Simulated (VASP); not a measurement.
# CsBi2 (Fd-3m) in VASP: further runs

CsBi2 is run at these levels: PBEsol, LDA, PBEsol+D3(BJ); tasks: single point, relaxation of cell and atoms.

All numbers are computed with VASP 6.6.1; they aren't measurements. Logs are shortened: lines on timing, memory, paths and dates and some standing lists are left out, and cuts for length are marked.

## (1) The cell of the first run

The structure is cubic, space group Fd-3m (No. 227). Conventional cell: a = 9.641 Å, b = 9.641 Å, c = 9.641 Å, α = 90.00°, β = 90.00°, γ = 90.00°. Within 5.2 Å of Cs (site symmetry -43m) lie 12 Bi at 4.00 Å and 4 Cs at 4.17 Å. Bi (site symmetry -3m) has 6 Bi at 3.41 Å and 6 Cs at 4.00 Å within 4.5 Å.

## (2) Single point, PBEsol

Contents of INCAR:

```
  PREC = Accurate
  ENCUT = 500
  EDIFF = 1E-6
  ISMEAR = 1
  SIGMA = 0.1
  LREAL = False
  LASPH = True
  NELM = 120
  ALGO = Normal
  ISIF = 2
  LWAVE = False
  LCHARG = False
  GGA = PS
  NBANDS = 48
  GGA_COMPAT = False
```

Contents of KPOINTS:

```
regular mesh
0
Gamma
  4 4 4
```

Contents of POSCAR:

```
CsBi2
1.0
    0.0000000000      4.8205248982      4.8205248982
    4.8205248982      0.0000000000      4.8205248982
    4.8205248982      4.8205248982      0.0000000000
Cs Bi
2 4
Direct
    1.0000000000      1.0000000000      1.0000000000
    0.2500000000      0.2500000000      0.2500000000
    0.1250000000      0.6250000000      0.6250000000
    0.6250000000      0.6250000000      0.6250000000
    0.6250000000      0.1250000000      0.6250000000
    0.6250000000      0.6250000000      0.1250000000
```

Potentials or basis: VASP PAW PBE potentials, release 64 (Cs_sv, Bi_d).

Run with:

```sh
$ cat potpaw_PBE.64/Cs_sv/POTCAR potpaw_PBE.64/Bi_d/POTCAR > POTCAR
$ mpirun -np 1 vasp_std > vasp.out
```

OUTCAR:

```text
PREC = Accurate
   ENCUT = 500
   EDIFF = 1E-6
   ISMEAR = 1
   LREAL = False
   LASPH = True
   NELM = 120
   ISIF = 2
   GGA = PS

 ion  position               nearest neighbor table
   1  0.000  0.000  0.000-
   2  0.250  0.250  0.250-
   3  0.125  0.625  0.625-   4 3.41   6 3.41   5 3.41   4 3.41   5 3.41   6 3.41
   4  0.625  0.625  0.625-   3 3.41   5 3.41   6 3.41   6 3.41   5 3.41   3 3.41
   5  0.625  0.125  0.625-   4 3.41   6 3.41   3 3.41   4 3.41   6 3.41   3 3.41
   6  0.625  0.625  0.125-   4 3.41   3 3.41   4 3.41   5 3.41   5 3.41   3 3.41

  LATTYP: Found a face centered cubic cell.
 ALAT       =     9.6410497964

  Lattice vectors:

 A1 = (   0.0000000000,   4.8205248982,   4.8205248982)
 A2 = (   4.8205248982,   0.0000000000,   4.8205248982)
 A3 = (   4.8205248982,   4.8205248982,   0.0000000000)

Analysis of symmetry for initial positions (statically):
=====================================================================
 Subroutine PRICEL returns:
 Original cell was already a primitive cell.

 Routine SETGRP: Setting up the symmetry group for a
 face centered cubic supercell.

 Subroutine GETGRP returns: Found 48 space group operations
 (whereof 24 operations were pure point group operations)
 out of a pool of 48 trial point group operations.

The static configuration has the point symmetry T_d .
 The point group associated with its full space group is O_h .

Analysis of symmetry for dynamics (positions and initial velocities):
=====================================================================
 Subroutine PRICEL returns:
 Original cell was already a primitive cell.

 Routine SETGRP: Setting up the symmetry group for a
 face centered cubic supercell.

 Subroutine GETGRP returns: Found 48 space group operations
 (whereof 24 operations were pure point group operations)
 out of a pool of 48 trial point group operations.

The dynamic configuration has the point symmetry T_d .
 The point group associated with its full space group is O_h .

 Subroutine INISYM returns: Found 48 space group operations
 (whereof 24 operations are pure point group operations),
 and found     1 'primitive' translations

----------------------------------------------------------------------------------------

                                     Primitive cell

  volume of cell :     224.0335

  direct lattice vectors                    reciprocal lattice vectors
     0.000000000  4.820524898  4.820524898    -0.103723144  0.103723144  0.103723144
     4.820524898  0.000000000  4.820524898     0.103723144 -0.103723144  0.103723144
     4.820524898  4.820524898  0.000000000     0.103723144  0.103723144 -0.103723144

  length of vectors
     6.817251689  6.817251689  6.817251689     0.179653756  0.179653756  0.179653756

  position of ions in fractional coordinates (direct lattice)
     0.000000000  0.000000000  0.000000000
     0.250000000  0.250000000  0.250000000
     0.125000000  0.625000000  0.625000000
     0.625000000  0.625000000  0.625000000
     0.625000000  0.125000000  0.625000000
     0.625000000  0.625000000  0.125000000

  ion indices of the primitive-cell ions
   primitive index   ion index
                 1           1
                 2           2
                 3           3
                 4           4
                 5           5
                 6           6

----------------------------------------------------------------------------------------

 KPOINTS: regular mesh

Automatic generation of k-mesh.
 Grid dimensions read from file:
 generate k-points for:    4    4    4

 Generating k-lattice:

  Cartesian coordinates                     Fractional coordinates (reciprocal lattice)
    -0.025930786  0.025930786  0.025930786     0.250000000  0.000000000  0.000000000
     0.025930786 -0.025930786  0.025930786     0.000000000  0.250000000  0.000000000
     0.025930786  0.025930786 -0.025930786     0.000000000  0.000000000  0.250000000

  Length of vectors
     0.044913439  0.044913439  0.044913439

  Shift w.r.t. Gamma in fractional coordinates (k-lattice)
     0.000000000  0.000000000  0.000000000

 Subroutine IBZKPT returns following result:
 ===========================================

 Found      8 irreducible k-points:

 Following reciprocal coordinates:
            Coordinates               Weight
  0.000000  0.000000  0.000000      1.000000
  0.250000  0.000000  0.000000      8.000000
  0.500000  0.000000  0.000000      4.000000
  0.250000  0.250000  0.000000      6.000000
  0.500000  0.250000  0.000000     24.000000
 -0.250000  0.250000  0.000000     12.000000
  0.500000  0.500000  0.000000      3.000000
 -0.250000  0.500000  0.250000      6.000000
   k-points           NKPTS =      8   k-points in BZ     NKDIM =      8   number of bands    NBANDS=     48
   number of dos      NEDOS =    301   number of ions     NIONS =      6
   total plane-waves  NPLWV = 125000
   dimension x,y,z NGX =    50 NGY =   50 NGZ =   50
[... 52 lines left out ...]

 number of electron      77.9999992 magnetization

 Free energy of the ion-electron system (eV)
  ---------------------------------------------------
  ext. energy  EPLUGINS =         0.00000000
  ---------------------------------------------------
  free energy    TOTEN  =       -21.10546636 eV

  energy without entropy =      -21.09065675  energy(sigma->0) =      -21.10052982

 E-fermi :   4.5755     XC(G=0):  -9.4208

 val. band max:        4.4616199408   @ k =   0.5000   0.2500   0.0000
 cond. band min:       4.5796410642   @ k =   0.5000   0.5000   0.0000
 fundamental gap:      0.1180211234
 Fermi energy:         4.5755257860

 k-point     1 :       0.0000    0.0000    0.0000
  band No.  band energies     occupation
      1     -17.6321      2.00000
      2     -17.5606      2.00000
      3     -17.5606      2.00000
      4     -17.5606      2.00000
      5     -17.5525      2.00000
      6     -17.5525      2.00000
[... 40 lines left out ...]
     47       9.0175      0.00000
     48       9.0175      0.00000

 k-point     2 :       0.2500    0.0000    0.0000
  band No.  band energies     occupation
      1     -17.6129      2.00000
      2     -17.5549      2.00000
      3     -17.5549      2.00000
      4     -17.5517      2.00000
      5     -17.5274      2.00000
      6     -17.5274      2.00000
[... 40 lines left out ...]
     47       9.0042      0.00000
     48       9.0042      0.00000

 k-point     3 :       0.5000    0.0000    0.0000
  band No.  band energies     occupation
      1     -17.5957      2.00000
      2     -17.5528      2.00000
      3     -17.5528      2.00000
      4     -17.5164      2.00000
      5     -17.4894      2.00000
      6     -17.4625      2.00000
[... 40 lines left out ...]
     47       8.8362      0.00000
     48       8.8980      0.00000

 k-point     4 :       0.2500    0.2500    0.0000
  band No.  band energies     occupation
      1     -17.6042      2.00000
      2     -17.5595      2.00000
      3     -17.5452      2.00000
      4     -17.5347      2.00000
      5     -17.5347      2.00000
      6     -17.5207      2.00000
[... 40 lines left out ...]
     47       9.0015      0.00000
     48       9.0015      0.00000

 k-point     5 :       0.5000    0.2500    0.0000
  band No.  band energies     occupation
      1     -17.5787      2.00000
      2     -17.5462      2.00000
      3     -17.5387      2.00000
      4     -17.5260      2.00000
      5     -17.4961      2.00000
      6     -17.4800      2.00000
[... 40 lines left out ...]
     47       8.6838      0.00000
     48       8.7389      0.00000

 k-point     6 :      -0.2500    0.2500    0.0000
  band No.  band energies     occupation
      1     -17.5881      2.00000
      2     -17.5459      2.00000
      3     -17.5457      2.00000
      4     -17.5276      2.00000
      5     -17.5218      2.00000
      6     -17.4797      2.00000
[... 40 lines left out ...]
     47       8.7332      0.00000
     48       8.9798      0.00000

 k-point     7 :       0.5000    0.5000    0.0000
  band No.  band energies     occupation
      1     -17.5647      2.00000
      2     -17.5647      2.00000
      3     -17.5048      2.00000
      4     -17.5048      2.00000
      5     -17.4875      2.00000
      6     -17.4875      2.00000
[... 40 lines left out ...]
     47       8.7934      0.00000
     48       8.7934      0.00000

 k-point     8 :      -0.2500    0.5000    0.2500
  band No.  band energies     occupation
      1     -17.5473      2.00000
      2     -17.5473      2.00000
      3     -17.5357      2.00000
      4     -17.5357      2.00000
      5     -17.4771      2.00000
      6     -17.4771      2.00000
[... 40 lines left out ...]
     47       8.5946      0.00000
     48       8.5946      0.00000

------------------------ aborting loop because EDIFF is reached ----------------------------------------

  FORCE on cell =-STRESS in cart. coord.  units (eV):
  Direction    XX          YY          ZZ          XY          YZ          ZX
  --------------------------------------------------------------------------------------
  -------------------------------------------------------------------------------------
  Total        0.0186121      0.0186121      0.0186121      0.0000000      0.0000000      0.0000000
  in kB        0.1331043      0.1331043      0.1331043      0.0000000      0.0000000      0.0000000
  external PRESSURE =       0.1331043 kB  Pullay stress =       0.0000000 kB

 VOLUME and BASIS-vectors are now :
 -----------------------------------------------------------------------------
  energy-cutoff  :      500.00
  volume of cell :      224.03
      direct lattice vectors                 reciprocal lattice vectors
     0.000000000  4.820524898  4.820524898    -0.103723144  0.103723144  0.103723144
     4.820524898  0.000000000  4.820524898     0.103723144 -0.103723144  0.103723144
     4.820524898  4.820524898  0.000000000     0.103723144  0.103723144 -0.103723144

 POSITION                                       TOTAL-FORCE (eV/Angst)
 -----------------------------------------------------------------------------------
      0.00000      0.00000      0.00000        -0.000000     -0.000000     -0.000000
      2.41026      2.41026      2.41026         0.000000      0.000000      0.000000
      6.02566      3.61539      3.61539        -0.000000      0.000000      0.000000
      6.02566      6.02566      6.02566        -0.000000      0.000000      0.000000
      3.61539      6.02566      3.61539        -0.000000      0.000000      0.000000
      3.61539      3.61539      6.02566        -0.000000      0.000000      0.000000
 -----------------------------------------------------------------------------------
    total drift:                               -0.000000     -0.000000      0.000000

  FREE ENERGIE OF THE ION-ELECTRON SYSTEM (eV)
  ---------------------------------------------------
  free  energy   TOTEN  =       -21.1054663613 eV

  energy  without entropy=      -21.0906567498  energy(sigma->0) =      -21.10052982
```

It took 56 s on 1 thread of AMD EPYC 9R45 (Zen 5), shared host; peak memory 0.33 GiB.

What came out:

| Item | Value |
| --- | --- |
| Free energy | -21.1055 eV |
| Pressure | 0.0 GPa |
| Band gap on the k mesh | zero (bands 39 and 40 overlap by 2.45 eV) |

Caveat: the PAW data sets were made with another functional, which shifts forces and pressure a little; spin-orbit coupling is left out, which moves the levels of the heavy elements.

## (3) Relaxation of cell and atoms, LDA

This run uses another cell than the first one, of 38.73 Å³/atom.

Contents of INCAR:

```
SYSTEM = CsBi2
ALGO = Normal ; EDIFF = 1E-7
EDIFFG = -0.01 ; ENCUT = 500
GGA = CA ; GGA_COMPAT = .FALSE.
IBRION = 2 ; ISIF = 3
ISMEAR = 1 ; LASPH = .TRUE.
LCHARG = .FALSE. ; LREAL = .FALSE.
LWAVE = .FALSE. ; NELM = 120
NELMIN = 4 ; NSW = 80
PREC = Accurate ; SIGMA = 0.1
```

Contents of KPOINTS:

```
k-points
0
G
  4 4 4
  0 0 0
```

POSCAR, as its differences from that of step 2:

```diff
@@ -2,5 +2,5 @@
 1.0
-    0.0000000000      4.8205248982      4.8205248982
-    4.8205248982      0.0000000000      4.8205248982
-    4.8205248982      4.8205248982      0.0000000000
+    0.0000000000      4.8795900000      4.8795900000
+    4.8795900000      0.0000000000      4.8795900000
+    4.8795900000      4.8795900000      0.0000000000
 Cs Bi
```

Potentials or basis: VASP PAW LDA potentials, release 64 (Cs_sv, Bi_d).

Run with:

```sh
$ cat potpaw_LDA.64/Cs_sv/POTCAR potpaw_LDA.64/Bi_d/POTCAR > POTCAR
$ mpirun -np 1 vasp_std > vasp.out
```

Run time: 2.3 min. Hardware: 1 thread of AMD EPYC 9R45 (Zen 5), shared host; peak memory 0.28 GiB.

The run converged. Its results:

```
Free energy                           : -22.5006 eV
Relaxed volume                        : 36.10 Å³/atom
Relaxed cell                          : a = 6.741 Å, b = 6.741 Å, c = 6.741 Å, α = 60.00°, β = 60.00°, γ = 60.00°
Space group after relaxing (to 0.1 Å) : Fd-3m (No. 227)
Energy gained by relaxing             : 18.1 meV/atom
Ionic steps                           : 3
Pressure after relaxing               : 0.0 GPa
Band gap on the k mesh                : zero (bands 39 and 40 overlap by 2.54 eV)
```

The path:
```tsv
step	energy change (eV)	largest force (eV/Å)	pressure (GPa)	volume (Å³)
1	0.0000	0.0000	-2.07	232.37
2	-0.1084	0.0000	0.10	215.97
3	-0.1086	0.0000	0.00	216.61
```

Final structure:
```xyz
6
Lattice="0.0000 4.7667 4.7667 4.7667 0.0000 4.7667 4.7667 4.7667 0.0000" Properties=species:S:1:pos:R:3 pbc="T T T"
Cs    0.0000    0.0000    0.0000
Cs    2.3833    2.3833    2.3833
Bi    5.9584    3.5750    3.5750
Bi    5.9584    5.9584    5.9584
Bi    3.5750    5.9584    3.5750
Bi    3.5750    3.5750    5.9584
```

Levels at points of the mesh, in eV from the Fermi level:
| k point | band 35 | band 36 | band 37 | band 38 | band 39 | band 40 | band 41 | band 42 |
| --- | --- | --- | --- | --- | --- | --- | --- | --- |
| (0.00, 0.00, 0.00) | -2.41 | -2.41 | -1.93 | -1.93 | 2.36 | 3.28 | 3.28 | 3.28 |
| (0.50, 0.00, 0.00) | -1.96 | -0.86 | -0.31 | -0.31 | 0.01 | 0.01 | 0.16 | 2.64 |
| (0.50, 0.50, 0.00) | -0.31 | -0.31 | -0.27 | -0.27 | -0.18 | -0.18 | -0.01 | -0.01 |

Caveat: spin-orbit coupling is left out, which moves the levels of the heavy elements.

## (4) Relaxation of cell and atoms, PBEsol

This run uses another cell than the first one, of 38.73 Å³/atom.

Contents of INCAR:

```
SYSTEM = CsBi2
PREC = Accurate
ENCUT = 500
EDIFF = 1E-7
ISMEAR = 1
SIGMA = 0.1
LREAL = .FALSE.
LASPH = .TRUE.
NELM = 120
ALGO = Normal
ISIF = 3
LWAVE = .FALSE.
LCHARG = .FALSE.
GGA = PS
IBRION = 2
NSW = 80
EDIFFG = -0.01
GGA_COMPAT = .FALSE.
NELMIN = 4
```

Contents of KPOINTS:

```
Automatic mesh
0
G
  4 4 4
  0 0 0
```

POSCAR is that of step 3.

Potentials or basis: VASP PAW PBE potentials, release 64 (Cs_sv, Bi_d).

Run with:

```sh
$ cat potpaw_PBE.64/Cs_sv/POTCAR potpaw_PBE.64/Bi_d/POTCAR > POTCAR
$ mpirun -np 1 vasp_std > vasp.out
```

It took 1.8 min on 1 thread of AMD EPYC 9R45 (Zen 5), shared host; peak memory 0.35 GiB.

It converged, with:

```yaml
Free_energy: -21.1082 eV
Relaxed_volume: 37.33 Å³/atom
Relaxed_cell: a = 6.817 Å, b = 6.817 Å, c = 6.817 Å, α = 60.00°, β = 60.00°, γ = 60.00°
Space_group_after_relaxing_to_0.1_Å: Fd-3m (No. 227)
Energy_gained_by_relaxing: 4.7 meV/atom
Ionic_steps: 2
Pressure_after_relaxing: 0.0 GPa
Band_gap_on_the_k_mesh: zero (bands 39 and 40 overlap by 2.45 eV)
```

The path:
```csv
step,energy change (eV),largest force (eV/Å),pressure (GPa),volume (Å³)
1,0.0000,0.0000,-1.05,232.37
2,-0.0281,0.0000,0.01,223.97
```

Final structure:
```yaml
crystal:
  lattice:
    - [0.00000, 4.82008, 4.82008]
    - [4.82008, 0.00000, 4.82008]
    - [4.82008, 4.82008, 0.00000]
  atoms:
    - { symbol: Cs, position: [0.00000, 0.00000, 0.00000] }
    - { symbol: Cs, position: [0.25000, 0.25000, 0.25000] }
    - { symbol: Bi, position: [0.12500, 0.62500, 0.62500] }
    - { symbol: Bi, position: [0.62500, 0.62500, 0.62500] }
    - { symbol: Bi, position: [0.62500, 0.12500, 0.62500] }
    - { symbol: Bi, position: [0.62500, 0.62500, 0.12500] }
```

Levels at points of the mesh, in eV from the Fermi level:
| k point | band 36 | band 37 | band 38 | band 39 | band 40 | band 41 |
| --- | --- | --- | --- | --- | --- | --- |
| (0.00, 0.00, 0.00) | -2.36 | -1.85 | -1.85 | 2.31 | 3.19 | 3.19 |
| (0.50, 0.00, 0.00) | -0.89 | -0.32 | -0.32 | 0.02 | 0.02 | 0.13 |
| (0.50, 0.50, 0.00) | -0.33 | -0.31 | -0.31 | -0.14 | -0.14 | 0.00 |

Caveat: the PAW data sets were made with another functional, which shifts forces and pressure a little; spin-orbit coupling is left out, which moves the levels of the heavy elements.

## (5) Relaxation of cell and atoms, PBEsol+D3(BJ)

This run uses another cell than the first one, of 38.73 Å³/atom.

Contents of INCAR:

```
SYSTEM = CsBi2
ALGO = Normal
EDIFF = 1E-7
EDIFFG = -0.01
ENCUT = 500
GGA = PS
GGA_COMPAT = .FALSE.
IBRION = 2
ISIF = 3
ISMEAR = 1
IVDW = 12
LASPH = .TRUE.
LCHARG = .FALSE.
LREAL = .FALSE.
LWAVE = .FALSE.
NELM = 120
NELMIN = 4
NSW = 80
PREC = Accurate
SIGMA = 0.1
```

Contents of KPOINTS:

```
k-points
0
G
  4 4 4
  0 0 0
```

POSCAR is that of step 4.

Run with:

```sh
$ cat potpaw_PBE.64/Cs_sv/POTCAR potpaw_PBE.64/Bi_d/POTCAR > POTCAR
$ mpirun -np 1 vasp_std > vasp.out
```

It took 2.5 min on 1 thread of AMD EPYC 9R45 (Zen 5), shared host; peak memory 0.37 GiB.

Results (log left out):

```yaml
Free_energy: -23.6294 eV
Relaxed_volume: 35.22 Å³/atom
Relaxed_cell: a = 6.686 Å, b = 6.686 Å, c = 6.686 Å, α = 60.00°, β = 60.00°, γ = 60.00°
Space_group_after_relaxing_to_0.1_Å: Fd-3m (No. 227)
Energy_gained_by_relaxing: 33.0 meV/atom
Ionic_steps: 3
Pressure_after_relaxing: 0.0 GPa
Band_gap_on_the_k_mesh: zero (bands 39 and 40 overlap by 2.64 eV)
Dispersion_energy_per_atom: -0.433 eV
```

Step by step:
```tsv
step	energy change (eV)	largest force (eV/Å)	pressure (GPa)	volume (Å³)
1	0.0000	0.0000	-2.76	232.37
2	-0.1975	0.0000	0.12	210.65
3	-0.1978	0.0000	0.00	211.32
```

Final structure:
```xyz
6
Lattice="0.0000 4.7275 4.7275 4.7275 0.0000 4.7275 4.7275 4.7275 0.0000" Properties=species:S:1:pos:R:3 pbc="T T T"
Cs    0.0000    0.0000    0.0000
Cs    2.3638    2.3638    2.3638
Bi    5.9094    3.5457    3.5457
Bi    5.9094    5.9094    5.9094
Bi    3.5457    5.9094    3.5457
Bi    3.5457    3.5457    5.9094
```

Levels at points of the mesh, in eV from the Fermi level:
```csv
k point,band 34,band 35,band 36,band 37,band 38,band 39,band 40,band 41,band 42,band 43
"(0.00, 0.00, 0.00)",-2.47,-2.47,-2.47,-2.00,-2.00,2.44,3.40,3.40,3.40,4.25
"(0.50, 0.00, 0.00)",-2.01,-2.01,-0.83,-0.30,-0.30,0.01,0.01,0.18,2.66,3.57
"(0.50, 0.50, 0.00)",-2.85,-0.30,-0.30,-0.24,-0.24,-0.20,-0.20,-0.02,-0.02,3.70
```

Caveat: the PAW data sets were made with another functional, which shifts forces and pressure a little; spin-orbit coupling is left out, which moves the levels of the heavy elements.

## (6) Summary

| task | level | potentials or basis | cell | gap on the mesh (eV) | pressure (GPa) | relaxed volume (Å³/atom) |
| --- | --- | --- | --- | --- | --- | --- |
| single point | PBEsol | VASP PAW PBE potentials, release 64 (Cs_sv, Bi_d) | a = 6.817 Å, angles 60.0°, 6 atoms | none | 0.0 | - |
| relaxation of cell and atoms | LDA | VASP PAW LDA potentials, release 64 (Cs_sv, Bi_d) | relaxed from a = 6.901 Å, angles 60.0°, 6 atoms | none | 0.0 | 36.10 |
| relaxation of cell and atoms | PBEsol | VASP PAW PBE potentials, release 64 (Cs_sv, Bi_d) | relaxed from a = 6.901 Å, angles 60.0°, 6 atoms | none | 0.0 | 37.33 |
| relaxation of cell and atoms | PBEsol+D3(BJ) | VASP PAW PBE potentials, release 64 (Cs_sv, Bi_d) | relaxed from a = 6.901 Å, angles 60.0°, 6 atoms | none | 0.0 | 35.22 |

Alike in all rows: no spin polarisation; k mesh 4 × 4 × 4; cutoff (eV) 500; smearing methfessel-paxton 0.1 eV.

Caveats: spin-orbit coupling is left out, which moves the levels of the heavy elements; the PAW data sets were made with another functional, which shifts forces and pressure a little (at least some runs).

Absolute energies hang on the potentials; compare differences alone.

The gap in the log of VASP goes by the Fermi energy; the results here count the filled bands.